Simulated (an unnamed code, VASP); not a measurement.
# Cross-check of Ga2O3 between VASP and the unnamed code

Wanted: the spread between two codes on one cell, functional and k mesh. The cell is taken from a series of runs on this material, whose earlier steps may have relaxed, scaled, displaced or heated it; both programs get it as it stands.

Main program and level: unnamed code; plane waves, with VASP 6.6.1 beside it; PBEsol.

## (1) The starting structure

Symmetry: R-3c, No. 167, trigonal system. Conventional cell: a = 4.997 Å, b = 4.997 Å, c = 13.451 Å, α = 90.00°, β = 90.00°, γ = 120.00°. Nearest to Ga lie 6 O at 1.93 to 2.08 Å. Nearest to O lie 4 Ga at 1.93 to 2.08 Å. Farther neighbours and most contacts between anions are not listed.

Coordinates:

```cif
data_structure
_symmetry_space_group_name_H-M 'P 1'
_symmetry_Int_Tables_number 1
_cell_length_a 5.3317
_cell_length_b 5.3317
_cell_length_c 5.3317
_cell_angle_alpha 55.894
_cell_angle_beta 55.894
_cell_angle_gamma 55.894
_cell_volume 96.97
loop_
_atom_site_label
_atom_site_type_symbol
_atom_site_fract_x
_atom_site_fract_y
_atom_site_fract_z
_atom_site_occupancy
Ga1 Ga 0.85559 0.85559 0.85559 1
Ga2 Ga 0.64441 0.64441 0.64441 1
Ga3 Ga 0.14441 0.14441 0.14441 1
Ga4 Ga 0.35559 0.35559 0.35559 1
O5 O 0.75000 0.44683 0.05317 1
O6 O 0.44683 0.05317 0.75000 1
O7 O 0.05317 0.75000 0.44683 1
O8 O 0.25000 0.55317 0.94683 1
O9 O 0.94683 0.25000 0.55317 1
O10 O 0.55317 0.94683 0.25000 1
```

## (2) the unnamed code: dielectric response, PBEsol

The unnamed code runs on its default PAW (the set named soft_2) files.

The response to a field tests empty states and converges slowly with the mesh.

input.yaml

```yaml
crystal:
  lattice:
    - [2.4986991939, 1.4426246522, 4.4835497685]
    - [-2.4986991939, 1.4426246522, 4.4835497685]
    - [0.0, -2.8852493044, 4.4835497685]
  atoms:
    - { symbol: Ga, position: [0.85558558, 0.85558558, 0.85558558] }
    - { symbol: Ga, position: [0.64441442, 0.64441442, 0.64441442] }
    - { symbol: Ga, position: [0.14441442, 0.14441442, 0.14441442] }
    - { symbol: Ga, position: [0.35558558, 0.35558558, 0.35558558] }
    - { symbol: O, position: [0.75, 0.44683282, 0.05316718] }
    - { symbol: O, position: [0.44683282, 0.05316718, 0.75] }
    - { symbol: O, position: [0.05316718, 0.75, 0.44683282] }
    - { symbol: O, position: [0.25, 0.55316718, 0.94683282] }
    - { symbol: O, position: [0.94683282, 0.25, 0.55316718] }
    - { symbol: O, position: [0.55316718, 0.94683282, 0.25] }
kpoints:
  mp_grid: { grid: [6, 6, 6] }
scf:
  occupations: { method: fixed }
hamiltonian:
  xc: pbesol
  pseudopotentials: { kind: paw }
dielectric: {}
```

The run is started by

```bash
> dft run input.yaml --threads 4 --pin off --max-ram 16384MiB --backend cpu --events-out ev --progress --plain --runs-dir out
```

Numbers of over 12 decimals in the logs are rounded to 6 here.

Log:

```text
Engine: dft, aarch64-unknown-linux-gnu
Pseudopotentials: kind: paw
Pseudopotential: Ga, paw, valence charge 13, recommended cutoff 420 eV (normal), Ga.paw
Pseudopotential: O, paw, valence charge 6, recommended cutoff 420 eV (normal), O.paw
Functional definition: PBEsol
  exchange = pbesol_x
  correlation = pbesol_c
Crystal: 10 atoms, lattice volume = 96.971 Å³
Basis set: ecut = 420 eV, 1899 PW (Γ), exchange–correlation on 72×72×72 points (8 copies of the dense FFT grid, shifted against one another)
Bands: 54, of which v1, the nominal top of the filled ones, is band 44 counted from 1 (43 counted from 0)
Symmetry: 12 space group operations
k-points: 68 of 216 (irreducible under 2 space group operations, time reversal used)
Non-local potential: Ga, projectors of the file, l = 0: 2, l = 1: 2, l = 2: 3, l = 3: 1
Non-local potential: O, projectors of the file, l = 0: 2, l = 1: 2, l = 2: 1
PAW form: soft (Blöchl's): semilocal exchange-correlation on the pseudo side does not see the compensation charge
PAW frozen core: Ga, regenerated for the run's functional, and the local potential with it (the file was generated under x = pbe(κ = 0.804, μ = 0.219515), c = pbe(β = 0.066725))
PAW frozen core: O, regenerated for the run's functional, and the local potential with it (the file was generated under x = pbe(κ = 0.804, μ = 0.219515), c = pbe(β = 0.066725))
PAW one-centre angular grid: Ga, 590 points (default); XC on 64 Gauss nodes
PAW one-centre angular grid: O, 110 points (default); XC on 64 Gauss nodes
Initial density: superposition of atomic densities (neutral atoms: chi_scale 0, normalization atom), corrected by the library's trained network
Initial wavefunctions: pseudopotential atomic-orbital guess
Functional: x = pbesol(κ = 0.804, μ = 0.123457), c = pbesol(β = 0.046)
SCF iter   1: F=—  HF=-18341.820562 eV  |F-HF|=—  |Δ(HF+E_count)|=         —  Δρ=1.73e-2  dr2=2.19e-1  ethr=1.77e-3  ⟨swp⟩=5.0  Hψ=11579  notcnv=0  defer=536
preconditioner: auto → Resta (q_TF=auto, 2.685 Å⁻¹)  ε∞=4.9  [insulator: Δε(μ)=2.575 eV  Ē_g=17.995 eV  n_scr=26 (ndim 8)  ℏωp=35.4 eV  f_vac=0.015  ε∞_Penn≈4.9]
SCF iter   2: F=—  HF=-18341.755795 eV  |F-HF|=—  |Δ(HF+E_count)|=   6.48e-2  Δρ=2.29e-3  dr2=2.70e-3  ethr=2.49e-4  ⟨swp⟩=2.0  Hψ=5320  notcnv=0  defer=539
SCF iter   3: F=—  HF=-18341.755761 eV  |F-HF|=—  |Δ(HF+E_count)|=   3.45e-5  Δρ=1.15e-3  dr2=6.88e-4  ethr=3.07e-6  ⟨swp⟩=2.0  Hψ=5616  notcnv=0  defer=541
SCF iter   4: F=—  HF=-18341.755891 eV  |F-HF|=—  |Δ(HF+E_count)|=   1.30e-4  Δρ=4.51e-4  dr2=1.21e-4  ethr=7.82e-7  ⟨swp⟩=2.4  Hψ=5942  notcnv=0  defer=426
SCF iter   5: F=—  HF=-18341.755842 eV  |F-HF|=—  |Δ(HF+E_count)|=   4.93e-5  Δρ=9.51e-5  dr2=8.25e-6  ethr=1.37e-7  ⟨swp⟩=2.6  Hψ=6783  notcnv=0  defer=297
SCF iter   6: F=—  HF=-18341.755850 eV  |F-HF|=—  |Δ(HF+E_count)|=   8.32e-6  Δρ=2.11e-5  dr2=2.88e-7  ethr=9.38e-9  ⟨swp⟩=2.0  Hψ=6375  notcnv=0  defer=289
SCF iter   7: F=—  HF=-18341.755849 eV  |F-HF|=—  |Δ(HF+E_count)|=   7.75e-7  Δρ=3.56e-6  dr2=1.23e-8  ethr=3.27e-10  ⟨swp⟩=2.2  Hψ=5854  notcnv=0  defer=289
SCF iter   8: F=—  HF=-18341.755849 eV  |F-HF|=—  |Δ(HF+E_count)|=   1.06e-8  Δρ=9.82e-7  dr2=1.04e-9  ethr=1.40e-11  ⟨swp⟩=2.9  Hψ=7132  notcnv=0  defer=289
SCF iter   9: F=-18341.755849 eV  HF=-18341.755849 eV  |F-HF|=1.09e-11  |Δ(HF+E_count)|=  4.40e-10  Δρ=2.14e-7  dr2=4.03e-11  ethr=1.00e-12  ⟨swp⟩=9.9  Hψ=14504  notcnv=0
SCF 1 converged in 9 iterations: F = -18341.755849 eV  dr2 = 4.03e-11
  greatest PAW one-centre occupation: 0.998 electrons in one spin orbital (limit 2), on the Ga atom at site 3 (counted from 0), in its partial waves of l = 2
NSCF: frozen V_eff on 5 k-points
DFPT response loops at Γ: preconditioner auto → Resta (q_TF=auto, 2.685 Å⁻¹)  ε∞=4.7 (no band partly filled); β = 1.00, the filter's whole step (`scf.mixing.beta` (0.50) is not read by the response loops at its default; to damp them type it under 1.00, their step now; it binds the ground state too); Broyden in place of MSR1
── the response to a field inside a basis, on 6×6×6 k-points: an SCF that follows is theirs, and a resumed run solves both again ──
Bands: 45, of which v1, the nominal top of the filled ones, is band 44 counted from 1 (43 counted from 0)
k-points: 28 of 216
Initial density: handed on by an earlier stage of this run
Initial wavefunctions: pseudopotential atomic-orbital guess (no wavefunctions were taken with the density)
Eigensolver: Dense (28 Hₖ)
SCF iter   1: F=—  HF=-18341.419166 eV  |F-HF|=—  |Δ(HF+E_count)|=         —  Δρ=7.25e-4  dr2=1.41e-4  ethr=1.00e-1
preconditioner: auto → Resta (q_TF=auto, 2.685 Å⁻¹)  ε∞=6.8  [insulator: Δε(μ)=2.953 eV  Ē_g=14.679 eV  n_scr=26 (ndim 8)  ℏωp=35.4 eV  f_vac=0.014  ε∞_Penn≈6.8]
SCF iter   2: F=—  HF=-18341.419241 eV  |F-HF|=—  |Δ(HF+E_count)|=   7.48e-5  Δρ=4.01e-4  dr2=4.53e-5  ethr=1.60e-7
SCF iter   3: F=—  HF=-18341.419277 eV  |F-HF|=—  |Δ(HF+E_count)|=   3.62e-5  Δρ=7.00e-5  dr2=3.21e-6  ethr=5.14e-8
SCF iter   4: F=—  HF=-18341.419275 eV  |F-HF|=—  |Δ(HF+E_count)|=   2.16e-6  Δρ=2.47e-5  dr2=3.95e-7  ethr=3.65e-9
SCF iter   5: F=—  HF=-18341.419275 eV  |F-HF|=—  |Δ(HF+E_count)|=   4.04e-7  Δρ=1.02e-5  dr2=1.02e-7  ethr=4.49e-10
SCF iter   6: F=-18341.419275 eV  HF=-18341.419275 eV  |F-HF|=5.86e-10  |Δ(HF+E_count)|=   2.60e-9  Δρ=2.74e-6  dr2=9.21e-9  ethr=1.16e-10
SCF 1 converged in 6 iterations: F = -18341.419275 eV  dr2 = 9.21e-9
  greatest PAW one-centre occupation: 0.998 electrons in one spin orbital (limit 2), on the Ga atom at site 0 (counted from 0), in its partial waves of l = 2
DFPT response loops at Γ: preconditioner auto → Resta (q_TF=auto, 2.685 Å⁻¹)  ε∞=4.5 (no band partly filled); β = 1.00, the filter's whole step (`scf.mixing.beta` (0.50) is not read by the response loops at its default; to damp them type it under 1.00, their step now; it binds the ground state too); Broyden in place of MSR1
SCF converged after 9 iterations
Free energy (F): -18341.755849 eV
Harris-Foulkes:  -18341.755849 eV  (|F-HF|=1.09e-11)
Internal energy: -18341.755849 eV  (E = F + TS)
E sigma→0 (E₀):  -18341.755849 eV
Fermi energy:    9.008550 eV
--- Per-component energies (eV) ---
  E_band       = -4.398241
  E_kinetic    = 1519.099599
  E_local      = -8526.498068  (includes V_loc(G=0)·N_el)
  E_nonlocal   = 2029.083749
  E_hartree    = 3845.247948
  E_xc         = -705.621802
  E_vxc        = -788.131435  (∫ρ·V_xc dr)
  E_paw        = -8753.136380  (= ΣΔE_a)
  E_vpaw       = -1928.462409  (= ΣTr[D̂ρ^β])
  E_aug_tail   = 0.014590  (compensation charges beyond the density's cutoff)
  E_ewald      = -7753.609124
  E_core_change = 3.663639  (= ΣΔE_core)
  E_smearing   = -0.000000  (= −TS)
  E_closure    = -0.000000  (closes the sum)
  Σ components = -18341.755849   (vs F -18341.755849, Δ=0.00e0)
--- Band table (eV; the first three rows and the last of 68) ---
  k-point 0: bands = [... 40 lower, 8.6890, 8.6890, 8.7517, 8.7517, 11.7184, 15.5979, 15.6966, 17.8021, ... 6 higher]
  k-point 1: bands = [... 40 lower, 8.4734, 8.5570, 8.8190, 8.9320, 12.5738, 15.4974, 16.0650, 17.4370, ... 6 higher]
  k-point 2: bands = [... 40 lower, 8.2752, 8.3547, 8.8111, 8.9490, 14.0572, 15.3717, 16.0355, 16.6542, ... 6 higher]
  k-point 67: bands = [... 40 lower, 8.7047, 8.7047, 8.7047, 8.7047, 14.7800, 14.7800, 16.7607, 16.7607, ... 6 higher]
--- Dielectric response (ions clamped): 3 representative field directions + reference, inside a basis on a mesh of 216 k-points (Σ response iterations 15) ---
  ε∞ (high-frequency dielectric tensor):
        4.475188    -0.000000     0.000000
       -0.000000     4.475188    -0.000000
        0.000000    -0.000000     4.348696
  Born effective charges Z* (e; rows j = field, columns β = displacement):
    site 0:
         3.31013    0.05233   -0.00000
        -0.05233    3.31013   -0.00000
         0.00000   -0.00000    3.24878
    site 1:
         3.31013   -0.05233    0.00000
         0.05233    3.31013   -0.00000
         0.00000   -0.00000    3.24878
    site 2:
         3.31013    0.05233   -0.00000
        -0.05233    3.31013   -0.00000
         0.00000   -0.00000    3.24878
    site 3:
         3.31013   -0.05233    0.00000
         0.05233    3.31013   -0.00000
         0.00000   -0.00000    3.24878
    site 4:
        -2.15129    0.09607   -0.33379
         0.09607   -2.26222   -0.19271
        -0.47292   -0.27304   -2.16585
    site 5:
        -2.31768    0.00000   -0.00000
         0.00000   -2.09583    0.38543
         0.00000    0.54608   -2.16585
    site 6:
        -2.15129   -0.09607    0.33379
        -0.09607   -2.26222   -0.19271
         0.47292   -0.27304   -2.16585
    site 7:
        -2.15129    0.09607   -0.33379
         0.09607   -2.26222   -0.19271
        -0.47292   -0.27304   -2.16585
    site 8:
        -2.15129   -0.09607    0.33379
        -0.09607   -2.26222   -0.19271
         0.47292   -0.27304   -2.16585
    site 9:
        -2.31768    0.00000   -0.00000
         0.00000   -2.09583    0.38543
         0.00000    0.54608   -2.16585
  Z* charge neutrality: 1.604e-2 e pre-enforcement
  solved inside a basis spanned on kpoints, on 6×6×6 k-points, its susceptibility summed on 10×10×10: ε∞ is read to err by 2.1e-2, Z* by 2.0e-2 e (field_mesh: kpoints solves on kpoints); Z* is corrected for what the basis lacks
```

It took 92 s on 4 threads of Arm Neoverse V1, shared host; peak memory 1.7 GiB.

(Part 1 of 2 ends here.)

[Lines on the potential files, build, host, timing and source positions are cut from VASP's logs without a mark.]

[Logs are printed without paths, hosts, clocks, repeated set-up lines and the standing remarks that a program may print on its own settings, such as how far it seeks lower states.]

[Hosts, paths, dates, database ids (printed as entryN), source tags and the programs' standing remarks are cut or masked in the printed files.]

[VASP runs that did not converge can be left out without a line of their own.]
